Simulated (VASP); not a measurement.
# NbRu (P4/mmm) in VASP: a series of runs, part 2 of 2

VASP 6.6.1. The steps go on from the part before.

**3. Single point, PBEsol (strained and moved within the space group)**

Contents of INCAR:

```
PREC = Accurate ; ENCUT = 520
EDIFF = 1E-6 ; ISMEAR = 0
SIGMA = 0.1 ; LREAL = F
LASPH = T ; NELM = 100
ALGO = Fast ; ISIF = 2
LWAVE = F ; LCHARG = F
GGA = PS ; NBANDS = 20
```

Contents of KPOINTS:

```
regular mesh
0
Gamma
  14 14 12
```

Contents of POSCAR:

```
NbRu
1.0
    3.0863700000      0.0000000000      0.0000000000
    0.0000000000      3.0863700000      0.0000000000
    0.0000000000      0.0000000000      3.5787102000
Nb Ru
1 1
Direct
    0.0000000000      0.0000000000      0.0000000000
    0.5000000000      0.5000000000      0.5000000000
```

Potentials or basis: VASP PAW PBE potentials, release 64 (Nb_sv, Ru_pv).

The run is started by

```bash
> cat potpaw_PBE.64/Nb_sv/POTCAR potpaw_PBE.64/Ru_pv/POTCAR > POTCAR
> mpirun -np 1 vasp_std > vasp.out
```

OUTCAR:

```text
PREC = Accurate
   ENCUT = 520
   EDIFF = 1E-6
   ISMEAR = 0
   LREAL = F
   LASPH = T
   NELM = 100
   ISIF = 2
   GGA = PS

 ion  position               nearest neighbor table
   1  0.000  0.000  0.000-   2 2.82   2 2.82   2 2.82   2 2.82   2 2.82   2 2.82   2 2.82   2 2.82

   2  0.500  0.500  0.500-   1 2.82   1 2.82   1 2.82   1 2.82   1 2.82   1 2.82   1 2.82   1 2.82

  LATTYP: Found a simple tetragonal cell.
 ALAT       =     3.0863700000
 C/A-ratio  =     1.1595207963

  Lattice vectors:

 A1 = (   3.0863700000,   0.0000000000,   0.0000000000)
 A2 = (   0.0000000000,   3.0863700000,   0.0000000000)
 A3 = (   0.0000000000,   0.0000000000,   3.5787102000)

Analysis of symmetry for initial positions (statically):
=====================================================================
 Subroutine PRICEL returns:
 Original cell was already a primitive cell.

 Routine SETGRP: Setting up the symmetry group for a
 simple tetragonal supercell.

 Subroutine GETGRP returns: Found 16 space group operations
 (whereof 16 operations were pure point group operations)
 out of a pool of 16 trial point group operations.
[... 162 lines left out ...]
  free energy    TOTEN  =       -21.25276770 eV

  energy without entropy =      -21.23906057  energy(sigma->0) =      -21.24591413

 E-fermi :  10.9582     XC(G=0): -12.9267

 val. band max:       10.9577842560   @ k =   0.3571   0.0000   0.3333
 cond. band min:      10.9614602195   @ k =   0.3571   0.0714   0.3333
 fundamental gap:      0.0036759635
 Fermi energy:        10.9581638389

 k-point     1 :       0.0000    0.0000    0.0000
  band No.  band energies     occupation
      1     -44.3273      2.00000
      2     -31.5798      2.00000
      3     -31.5079      2.00000
      4     -31.5079      2.00000
      5     -20.3011      2.00000
      6     -20.1305      2.00000
[... 541 lines left out ...]
     19      17.1283      0.00000
     20      22.3497      0.00000

 [... further k-points ...]

------------------------ aborting loop because EDIFF is reached ----------------------------------------

  FORCE on cell =-STRESS in cart. coord.  units (eV):
  Direction    XX          YY          ZZ          XY          YZ          ZX
  --------------------------------------------------------------------------------------
  -------------------------------------------------------------------------------------
  Total       -3.9648205     -3.9648205     -4.9688262      0.0000000      0.0000000      0.0000000
  in kB     -186.3423645   -186.3423645   -233.5295683      0.0000000      0.0000000      0.0000000
  external PRESSURE =    -202.0714324 kB  Pullay stress =       0.0000000 kB

 VOLUME and BASIS-vectors are now :
 -----------------------------------------------------------------------------
  energy-cutoff  :      520.00
  volume of cell :       34.09
      direct lattice vectors                 reciprocal lattice vectors
     3.086370000  0.000000000  0.000000000     0.324005223  0.000000000  0.000000000
     0.000000000  3.086370000  0.000000000     0.000000000  0.324005223  0.000000000
     0.000000000  0.000000000  3.578710200     0.000000000  0.000000000  0.279430282

 POSITION                                       TOTAL-FORCE (eV/Angst)
 -----------------------------------------------------------------------------------
      0.00000      0.00000      0.00000         0.000000      0.000000      0.000000
      1.54319      1.54319      1.78936         0.000000      0.000000      0.000000
 -----------------------------------------------------------------------------------
    total drift:                                0.000000      0.000000     -0.000000

  FREE ENERGIE OF THE ION-ELECTRON SYSTEM (eV)
  ---------------------------------------------------
  free  energy   TOTEN  =       -21.2527676955 eV

  energy  without entropy=      -21.2390605690  energy(sigma->0) =      -21.24591413
```

OSZICAR:

```text
N       E                     dE             d eps       ncg     rms          rms(c)
DAV:   1     0.288327435694E+03    0.28833E+03   -0.15731E+04 10080   0.140E+03
DAV:   2    -0.119048865972E+02   -0.30023E+03   -0.29381E+03 11048   0.494E+02
DAV:   3    -0.222744518613E+02   -0.10370E+02   -0.99696E+01 15740   0.844E+01
[... 13 lines left out ...]
RMM:  17    -0.212527585961E+02   -0.40804E-05   -0.85130E-05 16555   0.520E-02    0.383E-02
RMM:  18    -0.212527622743E+02   -0.36783E-05   -0.45343E-05 15257   0.408E-02    0.189E-02
RMM:  19    -0.212527651785E+02   -0.29042E-05   -0.25969E-05 13646   0.305E-02    0.421E-03
RMM:  20    -0.212527668450E+02   -0.16665E-05   -0.13714E-05 10985   0.197E-02    0.695E-04
RMM:  21    -0.212527676955E+02   -0.85050E-06   -0.78117E-06  9522   0.136E-02
   1 F= -.21252768E+02 E0= -.21245914E+02  d E =-.137071E-01
```

stdout:

```text
POSCAR found type information on POSCAR NbRu
 POSCAR found :  2 types and       2 ions
 scaLAPACK will be used
 -----------------------------------------------------------------------------
|                                                                             |
|                                                                             |
|     You enforced a specific xc type in the INCAR file but a different       |
|     I HOPE YOU KNOW WHAT YOU ARE DOING!                                     |
|                                                                             |
 -----------------------------------------------------------------------------

 LDA part: xc-table for (Slater+PW92), standard interpolation
 POSCAR, INCAR and KPOINTS ok, starting setup
 FFT: planning ... GRIDC
 FFT: planning ... GRID_SOFT
 FFT: planning ... GRID
 WAVECAR not read
 entering main loop
WARNING in EDDRMM: call to ZHEGV failed, returncode =   6  3     14
WARNING in EDDRMM: call to ZHEGV failed, returncode =   6  3     12
WARNING in EDDRMM: call to ZHEGV failed, returncode =   8  4     10
WARNING in EDDRMM: call to ZHEGV failed, returncode =   6  3     16
WARNING in EDDRMM: call to ZHEGV failed, returncode =   8  4      8
WARNING in EDDRMM: call to ZHEGV failed, returncode =   8  4      8
WARNING in EDDRMM: call to ZHEGV failed, returncode =   8  4     14
WARNING in EDDRMM: call to ZHEGV failed, returncode =   6  3     11
WARNING in EDDRMM: call to ZHEGV failed, returncode =   6  3     15
WARNING in EDDRMM: call to ZHEGV failed, returncode =   8  4     10
WARNING in EDDRMM: call to ZHEGV failed, returncode =   6  3     17
WARNING in EDDRMM: call to ZHEGV failed, returncode =   6  3     14
WARNING in EDDRMM: call to ZHEGV failed, returncode =   8  4     20
```

It took 2.7 min on 1 thread of AMD EPYC 9R14 (Zen 4), shared host; peak memory 0.25 GiB.

Results:

* Free energy: -21.2528 eV
* Pressure: -20.2 GPa
* Band gap on the k mesh: none (metal or under the smearing width)

Stress tensor (GPa, compression positive):
```
-18.63   0.00   0.00
  0.00 -18.63   0.00
  0.00   0.00 -23.35
```

Caveat: so large a pressure means that the cell lies far from this level's equilibrium, or that cutoff or potentials fall short; the potentials were made for another functional, which shifts forces and pressure.

**4. Single point, PBEsol (strained and moved within the space group)**

Contents of INCAR:

```
  PREC = Accurate
  ENCUT = 520
  EDIFF = 1E-6
  ISMEAR = 0
  SIGMA = 0.1
  LREAL = F
  LASPH = T
  NELM = 100
  ALGO = Fast
  ISIF = 2
  LWAVE = F
  LCHARG = F
  GGA = PS
  NBANDS = 20
```

KPOINTS is that of step 3.

Contents of POSCAR:

```
NbRu
1.0
    2.9824800000      0.0000000000      0.0000000000
    0.0000000000      2.9824800000      0.0000000000
    0.0000000000      0.0000000000      3.0560608000
Nb Ru
1 1
Direct
    0.0000000000      0.0000000000      0.0000000000
    0.5000000000      0.5000000000      0.5000000000
```

Potentials or basis: VASP PAW PBE potentials, release 64 (Nb_sv, Ru_pv).

The run is started by

```bash
> cat potpaw_PBE.64/Nb_sv/POTCAR potpaw_PBE.64/Ru_pv/POTCAR > POTCAR
> mpirun -np 1 vasp_std > vasp.out
```

OUTCAR:

```text
PREC = Accurate
   ENCUT = 520
   EDIFF = 1E-6
   ISMEAR = 0
   LREAL = F
   LASPH = T
   NELM = 100
   ISIF = 2
   GGA = PS

 ion  position               nearest neighbor table
   1  0.000  0.000  0.000-   2 2.60   2 2.60   2 2.60   2 2.60   2 2.60   2 2.60   2 2.60   2 2.60

   2  0.500  0.500  0.500-   1 2.60   1 2.60   1 2.60   1 2.60   1 2.60   1 2.60   1 2.60   1 2.60

  LATTYP: Found a simple tetragonal cell.
 ALAT       =     2.9824800000
 C/A-ratio  =     1.0246710120

  Lattice vectors:

 A1 = (   2.9824800000,   0.0000000000,   0.0000000000)
 A2 = (   0.0000000000,   2.9824800000,   0.0000000000)
 A3 = (   0.0000000000,   0.0000000000,   3.0560608000)

Analysis of symmetry for initial positions (statically):
=====================================================================
 Subroutine PRICEL returns:
 Original cell was already a primitive cell.

 Routine SETGRP: Setting up the symmetry group for a
 simple tetragonal supercell.

 Subroutine GETGRP returns: Found 16 space group operations
 (whereof 16 operations were pure point group operations)
 out of a pool of 16 trial point group operations.
[... 162 lines left out ...]
  free energy    TOTEN  =       -20.98646074 eV

  energy without entropy =      -20.97559139  energy(sigma->0) =      -20.98102606

 E-fermi :  15.1547     XC(G=0): -14.2234

 val. band max:       15.1536059219   @ k =   0.5000   0.1429   0.1667
 cond. band min:      15.1562942460   @ k =   0.1429   0.0714   0.4167
 fundamental gap:      0.0026883241
 Fermi energy:        15.1546980929

 k-point     1 :       0.0000    0.0000    0.0000
  band No.  band energies     occupation
      1     -40.1704      2.00000
      2     -28.2105      2.00000
      3     -28.1988      2.00000
      4     -28.1988      2.00000
      5     -16.0420      2.00000
      6     -15.9770      2.00000
[... 541 lines left out ...]
     19      21.8659      0.00000
     20      28.2376      0.00000

 [... further k-points ...]

------------------------ aborting loop because EDIFF is reached ----------------------------------------

  FORCE on cell =-STRESS in cart. coord.  units (eV):
  Direction    XX          YY          ZZ          XY          YZ          ZX
  --------------------------------------------------------------------------------------
  -------------------------------------------------------------------------------------
  Total        7.0741190      7.0741190      7.7778667      0.0000000     -0.0000000     -0.0000000
  in kB      416.9326194    416.9326194    458.4099228      0.0000000     -0.0000000     -0.0000000
  external PRESSURE =     430.7583872 kB  Pullay stress =       0.0000000 kB

 VOLUME and BASIS-vectors are now :
 -----------------------------------------------------------------------------
  energy-cutoff  :      520.00
  volume of cell :       27.18
      direct lattice vectors                 reciprocal lattice vectors
     2.982480000  0.000000000  0.000000000     0.335291435  0.000000000  0.000000000
     0.000000000  2.982480000  0.000000000     0.000000000  0.335291435  0.000000000
     0.000000000  0.000000000  3.056060800     0.000000000  0.000000000  0.327218621

 POSITION                                       TOTAL-FORCE (eV/Angst)
 -----------------------------------------------------------------------------------
      0.00000      0.00000      0.00000         0.000000      0.000000      0.000000
      1.49124      1.49124      1.52803         0.000000      0.000000      0.000000
 -----------------------------------------------------------------------------------
    total drift:                                0.000000      0.000000     -0.000000

  FREE ENERGIE OF THE ION-ELECTRON SYSTEM (eV)
  ---------------------------------------------------
  free  energy   TOTEN  =       -20.9864607367 eV

  energy  without entropy=      -20.9755913859  energy(sigma->0) =      -20.98102606
```

Run time: 2 min. Hardware: 1 thread of AMD EPYC 9R14 (Zen 4), shared host; peak memory 0.21 GiB.

What came out:

| Property | Result |
| --- | --- |
| Free energy | -20.9865 eV |
| Pressure | 43.1 GPa |
| Band gap on the k mesh | none (metal or under the smearing width) |

Stress tensor (GPa, compression positive):
```
41.69  0.00  0.00
 0.00 41.69  0.00
 0.00  0.00 45.84
```

Caveat: so large a pressure means that the cell lies far from this level's equilibrium, or that cutoff or potentials fall short; the potentials were made for another functional, which shifts forces and pressure.
